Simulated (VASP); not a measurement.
# NbRu (P4/mmm) in VASP: single point with PBEsol

Aim: the single point of NbRu with PBEsol.

Everything below comes from runs of VASP 6.6.1. Logs are shortened: lines on timing, memory, paths and dates and some standing lists are left out, and cuts for length are marked.

### 1 The cell of the first run

It takes space group P4/mmm (No. 123, tetragonal). The conventional cell has a = 3.018 Å, b = 3.018 Å, c = 3.400 Å, α = 90.00°, β = 90.00°, γ = 90.00°. Within 3.6 Å of Nb (site symmetry 4/mmm) lie 8 Ru at 2.73 Å and 6 Nb at 3.02 to 3.40 Å. Within 3.6 Å of Ru (site symmetry 4/mmm) lie 8 Nb at 2.73 Å and 6 Ru at 3.02 to 3.40 Å.

### 2 Single point, PBEsol

File INCAR:

```
PREC = Accurate
ENCUT = 500
EDIFF = 1E-6
ISMEAR = -1
SIGMA = 0.1
LREAL = False
LASPH = True
NELM = 120
ALGO = Normal
ISIF = 2
LWAVE = False
LCHARG = False
GGA = PS
NBANDS = 20
GGA_COMPAT = False
```

File KPOINTS:

```
regular mesh
0
Gamma
  7 7 7
```

File POSCAR:

```
NbRu
1.0
    3.0179119666      0.0000000000      0.0000000000
    0.0000000000      3.0179119666      0.0000000000
    0.0000000000      0.0000000000      3.4001808157
Nb Ru
1 1
Direct
    0.0000000000      0.0000000000      0.0000000000
    0.5000000000      0.5000000000      0.5000000000
```

Potentials or basis: VASP PAW PBE potentials, release 64 (Nb_sv, Ru_pv).

Started as:

```
$ cat potpaw_PBE.64/Nb_sv/POTCAR potpaw_PBE.64/Ru_pv/POTCAR > POTCAR
$ mpirun -np 1 vasp_std > vasp.out
```

OUTCAR:

```text
PREC = Accurate
   ENCUT = 500
   EDIFF = 1E-6
   ISMEAR = -1
   LREAL = False
   LASPH = True
   NELM = 120
   ISIF = 2
   GGA = PS

 ion  position               nearest neighbor table
   1  0.000  0.000  0.000-   2 2.73   2 2.73   2 2.73   2 2.73   2 2.73   2 2.73   2 2.73   2 2.73

   2  0.500  0.500  0.500-   1 2.73   1 2.73   1 2.73   1 2.73   1 2.73   1 2.73   1 2.73   1 2.73

  LATTYP: Found a simple tetragonal cell.
 ALAT       =     3.0179119666
 C/A-ratio  =     1.1266666667

  Lattice vectors:

 A1 = (   3.0179119666,   0.0000000000,   0.0000000000)
 A2 = (   0.0000000000,   3.0179119666,   0.0000000000)
 A3 = (   0.0000000000,   0.0000000000,   3.4001808157)

Analysis of symmetry for initial positions (statically):
=====================================================================
 Subroutine PRICEL returns:
 Original cell was already a primitive cell.

 Routine SETGRP: Setting up the symmetry group for a
 simple tetragonal supercell.

 Subroutine GETGRP returns: Found 16 space group operations
 (whereof 16 operations were pure point group operations)
 out of a pool of 16 trial point group operations.

The static configuration has the point symmetry D_4h.

Analysis of symmetry for dynamics (positions and initial velocities):
=====================================================================
 Subroutine PRICEL returns:
 Original cell was already a primitive cell.

 Routine SETGRP: Setting up the symmetry group for a
 simple tetragonal supercell.

 Subroutine GETGRP returns: Found 16 space group operations
 (whereof 16 operations were pure point group operations)
 out of a pool of 16 trial point group operations.

The dynamic configuration has the point symmetry D_4h.

 Subroutine INISYM returns: Found 16 space group operations
 (whereof 16 operations are pure point group operations),
 and found     1 'primitive' translations

----------------------------------------------------------------------------------------

                                     Primitive cell

  volume of cell :      30.9681

  direct lattice vectors                    reciprocal lattice vectors
     3.017911967  0.000000000  0.000000000     0.331354927  0.000000000  0.000000000
     0.000000000  3.017911967  0.000000000     0.000000000  0.331354927  0.000000000
     0.000000000  0.000000000  3.400180816     0.000000000  0.000000000  0.294102006

  length of vectors
     3.017911967  3.017911967  3.400180816     0.331354927  0.331354927  0.294102006

  position of ions in fractional coordinates (direct lattice)
     0.000000000  0.000000000  0.000000000
     0.500000000  0.500000000  0.500000000

  ion indices of the primitive-cell ions
   primitive index   ion index
                 1           1
                 2           2

----------------------------------------------------------------------------------------

 KPOINTS: regular mesh

Automatic generation of k-mesh.
 Grid dimensions read from file:
 generate k-points for:    7    7    7

 Generating k-lattice:

  Cartesian coordinates                     Fractional coordinates (reciprocal lattice)
     0.047336418  0.000000000  0.000000000     0.142857143  0.000000000  0.000000000
     0.000000000  0.047336418  0.000000000     0.000000000  0.142857143  0.000000000
     0.000000000  0.000000000  0.042014572     0.000000000  0.000000000  0.142857143

  Length of vectors
     0.047336418  0.047336418  0.042014572

  Shift w.r.t. Gamma in fractional coordinates (k-lattice)
     0.000000000  0.000000000  0.000000000

 Subroutine IBZKPT returns following result:
 ===========================================

 Found     40 irreducible k-points:

 Following reciprocal coordinates:
            Coordinates               Weight
  0.000000  0.000000  0.000000      1.000000
  0.142857  0.000000  0.000000      4.000000
  0.285714  0.000000  0.000000      4.000000
  0.428571  0.000000  0.000000      4.000000
  0.142857  0.142857  0.000000      4.000000
  0.285714  0.142857  0.000000      8.000000
[... 16 lines left out ...]
  0.285714  0.000000  0.285714      8.000000
  0.428571  0.000000  0.285714      8.000000
 [... further k-points ...]
   k-points           NKPTS =     40   k-points in BZ     NKDIM =     40   number of bands    NBANDS=     20
   number of dos      NEDOS =    301   number of ions     NIONS =      2
   total plane-waves  NPLWV =  16128
   dimension x,y,z NGX =    24 NGY =   24 NGZ =   28
   dimension x,y,z NGXF=    48 NGYF=   48 NGZF=   56
   ions per type =               1   1
   NGX,Y,Z   is equivalent  to a cutoff of  13.22, 13.22, 13.69 a.u.
   NGXF,Y,Z  is equivalent  to a cutoff of  26.44, 26.44, 27.38 a.u.
 SYSTEM =  unknown system
   PREC   = accura    normal or accurate (medium, high low for compatibility)
   ISTART =      0    job   : 0-new  1-cont  2-samecut
   ICHARG =      2    charge: 1-file 2-atom 10-const
   ISPIN  =      1    spin polarized calculation?
   LNONCOLLINEAR =      F non collinear calculations
   LSORBIT =      F    spin-orbit coupling
   LASPH  =      T    aspherical Exc in radial PAW
   ENCUT  =  500.0 eV  36.75 Ry    6.06 a.u.   5.50  5.50  6.20*2*pi/ulx,y,z
   NELM   =    120;   NELMIN=  2; NELMDL= -5     # of ELM steps
   EDIFF  = 0.1E-05   stopping-criterion for ELM
   LREAL  =      F    real-space projection
   EDIFFG = 0.1E-04   stopping-criterion for IOM
   NSW    =      0    number of steps for IOM
   IBRION =     -1    ionic relax: 0-MD 1-quasi-New 2-CG
   NFREE  =      0    steps in history (QN), initial steepest desc. (CG)
   ISIF   =      2    stress and relaxation
   ISYM   =      2    0-nonsym 1-usesym 2-fastsym
   POTIM  = 0.5000    time-step for ionic-motion
   TEBEG  =    0.0;   TEEND  =   0.0 temperature during run
   PSTRESS=    0.0 pullay stress
   NELECT =      27.0000    total number of electrons
   NUPDOWN=      -1.0000    fix difference up-down
   EMIN   =  10.00;   EMAX   =-10.00  energy-range for DOS
   EFERMI =   0.00;   METHOD = LEGACY
   ISMEAR =    -1;   SIGMA  =   0.10  broadening in eV -4-tet -1-fermi 0-gaus
   EFERMI_NEDOS =   21; number of points for ismear=-14 and -15
   IALGO  =     38    algorithm
   IMIX   =      4    mixing-type and parameters
     AMIX     =   0.40;   BMIX     =  1.00
     AMIX_MAG =   1.60;   BMIX_MAG =  1.00
  volume/ion in A,a.u.               =      15.48       104.49
  Fermi-wavevector in a.u.,A,eV,Ry     =   1.563955  2.955447 33.279259  2.445957
  Thomas-Fermi vector in A             =   2.666650
   LORBIT       =      0    0 simple, 1 ext, 2 COOP (PROOUT), +10 PAW based schemes
   GGA     = PS    functional components
   LHFCALC =     F    Hartree Fock is set to
   AEXX    =    0.0000 exact exchange contribution
   IVDW    =     0    specifies the selected vdW correction
   LEPSILON=     F    determine dielectric tensor
   LRPA    =     F    only Hartree local field effects (RPA)
 non-spin polarized calculation
  energy-cutoff  :      500.00
  volume of cell :       30.97
 maximum number of plane-waves:       805
 NGX is ok and might be reduce to    24
   NGX = 11   NGY = 11   NGZ = 13

 number of electron      27.0000002 magnetization

 Free energy of the ion-electron system (eV)
  ---------------------------------------------------
  ext. energy  EPLUGINS =         0.00000000
  ---------------------------------------------------
  free energy    TOTEN  =       -21.51143042 eV

  energy without entropy =      -21.44117744  energy(sigma->0) =      -21.47630393

 E-fermi :  12.5439     XC(G=0): -13.4649

 val. band max:       12.4879391903   @ k =   0.1429   0.1429   0.2857
 cond. band min:      12.5881476111   @ k =   0.4286   0.1429   0.4286
 fundamental gap:      0.1002084208
 Fermi energy:        12.5439007433

 k-point     1 :       0.0000    0.0000    0.0000
  band No.  band energies     occupation
      1     -42.6571      2.00000
      2     -30.2245      2.00000
      3     -30.1215      2.00000
      4     -30.1215      2.00000
      5     -18.6320      2.00000
      6     -18.4436      2.00000
[... 12 lines left out ...]
     19      19.3910      0.00000
     20      22.5064      0.00000

 k-point     2 :       0.1429    0.0000    0.0000
  band No.  band energies     occupation
      1     -42.6472      2.00000
      2     -30.2191      2.00000
      3     -30.1527      2.00000
      4     -30.1174      2.00000
      5     -18.6292      2.00000
      6     -18.5661      2.00000
[... 12 lines left out ...]
     19      21.1965      0.00000
     20      21.4292      0.00000

 k-point     3 :       0.2857    0.0000    0.0000
  band No.  band energies     occupation
      1     -42.6248      2.00000
      2     -30.2221      2.00000
      3     -30.2071      2.00000
      4     -30.1084      2.00000
      5     -18.8339      2.00000
      6     -18.6231      2.00000
[... 12 lines left out ...]
     19      19.0144      0.00000
     20      23.3624      0.00000

 k-point     4 :       0.4286    0.0000    0.0000
  band No.  band energies     occupation
      1     -42.6067      2.00000
      2     -30.2771      2.00000
      3     -30.1974      2.00000
      4     -30.1011      2.00000
      5     -19.0415      2.00000
      6     -18.6183      2.00000
[... 12 lines left out ...]
     19      18.0570      0.00000
     20      23.2107      0.00000

 k-point     5 :       0.1429    0.1429    0.0000
  band No.  band energies     occupation
      1     -42.6369      2.00000
      2     -30.2141      2.00000
      3     -30.1536      2.00000
      4     -30.1456      2.00000
      5     -18.6245      2.00000
      6     -18.5714      2.00000
[... 12 lines left out ...]
     19      22.0764      0.00000
     20      22.4083      0.00000

 k-point     6 :       0.2857    0.1429    0.0000
  band No.  band energies     occupation
      1     -42.6139      2.00000
      2     -30.2216      2.00000
      3     -30.2028      2.00000
      4     -30.1425      2.00000
      5     -18.8176      2.00000
      6     -18.6138      2.00000
[... 12 lines left out ...]
     19      19.8456      0.00000
     20      23.2121      0.00000

 k-point     7 :       0.4286    0.1429    0.0000
  band No.  band energies     occupation
      1     -42.5953      2.00000
      2     -30.2781      2.00000
      3     -30.1937      2.00000
      4     -30.1373      2.00000
      5     -19.0182      2.00000
      6     -18.6052      2.00000
[... 12 lines left out ...]
     19      18.2058      0.00000
     20      23.2102      0.00000
[... 277 lines left out ...]
 k-point    20 :       0.4286    0.4286    0.1429
  band No.  band energies     occupation
      1     -42.5462      2.00000
      2     -30.2804      2.00000
      3     -30.2788      2.00000
      4     -30.1886      2.00000
      5     -18.9321      2.00000
      6     -18.9259      2.00000
[... 12 lines left out ...]
     19      18.8631      0.00000
     20      23.4587      0.00000

 k-point    21 :       0.0000    0.0000    0.2857
  band No.  band energies     occupation
      1     -42.6530      2.00000
      2     -30.2386      2.00000
      3     -30.1159      2.00000
      4     -30.1159      2.00000
      5     -18.7837      2.00000
      6     -18.4506      2.00000
[... 12 lines left out ...]
     19      16.6439      0.00000
     20      23.2111      0.00000

 k-point    22 :       0.1429    0.0000    0.2857
  band No.  band energies     occupation
      1     -42.6419      2.00000
      2     -30.2388      2.00000
      3     -30.1505      2.00000
      4     -30.1124      2.00000
      5     -18.7687      2.00000
      6     -18.5597      2.00000
[... 12 lines left out ...]
     19      17.8616      0.00000
     20      23.2513      0.00000

 k-point    23 :       0.2857    0.0000    0.2857
  band No.  band energies     occupation
      1     -42.6168      2.00000
      2     -30.2433      2.00000
      3     -30.2236      2.00000
      4     -30.1045      2.00000
      5     -18.8111      2.00000
      6     -18.7224      2.00000
[... 12 lines left out ...]
     19      18.8399      0.00000
     20      22.8952      0.00000

 k-point    24 :       0.4286    0.0000    0.2857
  band No.  band energies     occupation
      1     -42.5966      2.00000
      2     -30.2918      2.00000
      3     -30.2368      2.00000
      4     -30.0981      2.00000
      5     -18.9927      2.00000
      6     -18.6992      2.00000
[... 12 lines left out ...]
     19      17.7761      0.00000
     20      23.4703      0.00000

 [... further k-points ...]

------------------------ aborting loop because EDIFF is reached ----------------------------------------

  FORCE on cell =-STRESS in cart. coord.  units (eV):
  Direction    XX          YY          ZZ          XY          YZ          ZX
  --------------------------------------------------------------------------------------
  -------------------------------------------------------------------------------------
  Total        0.1254510      0.1254510     -0.4365596      0.0000000      0.0000000      0.0000000
  in kB        6.4903741      6.4903741    -22.5859824      0.0000000      0.0000000      0.0000000
  external PRESSURE =      -3.2017447 kB  Pullay stress =       0.0000000 kB

 VOLUME and BASIS-vectors are now :
 -----------------------------------------------------------------------------
  energy-cutoff  :      500.00
  volume of cell :       30.97
      direct lattice vectors                 reciprocal lattice vectors
     3.017911967  0.000000000  0.000000000     0.331354927  0.000000000  0.000000000
     0.000000000  3.017911967  0.000000000     0.000000000  0.331354927  0.000000000
     0.000000000  0.000000000  3.400180816     0.000000000  0.000000000  0.294102006

 POSITION                                       TOTAL-FORCE (eV/Angst)
 -----------------------------------------------------------------------------------
      0.00000      0.00000      0.00000         0.000000      0.000000      0.000000
      1.50896      1.50896      1.70009         0.000000      0.000000      0.000000
 -----------------------------------------------------------------------------------
    total drift:                                0.000000      0.000000     -0.000000

  FREE ENERGIE OF THE ION-ELECTRON SYSTEM (eV)
  ---------------------------------------------------
  free  energy   TOTEN  =       -21.5114304234 eV

  energy  without entropy=      -21.4411774410  energy(sigma->0) =      -21.47630393
```

Wall time 15 s (1 thread of Intel Xeon 8481C, shared host); peak memory 0.16 GiB.

What came out:

| Item | Value |
| --- | --- |
| Free energy | -21.5114 eV |
| Pressure | -0.3 GPa |
| Band gap on the k mesh | zero (an odd number of electrons rules out a gap without spin polarisation) |

Caveat: the PAW data sets were made with another functional, which shifts forces and pressure a little.

The gap in the log of VASP goes by the Fermi energy; the results here count the filled bands.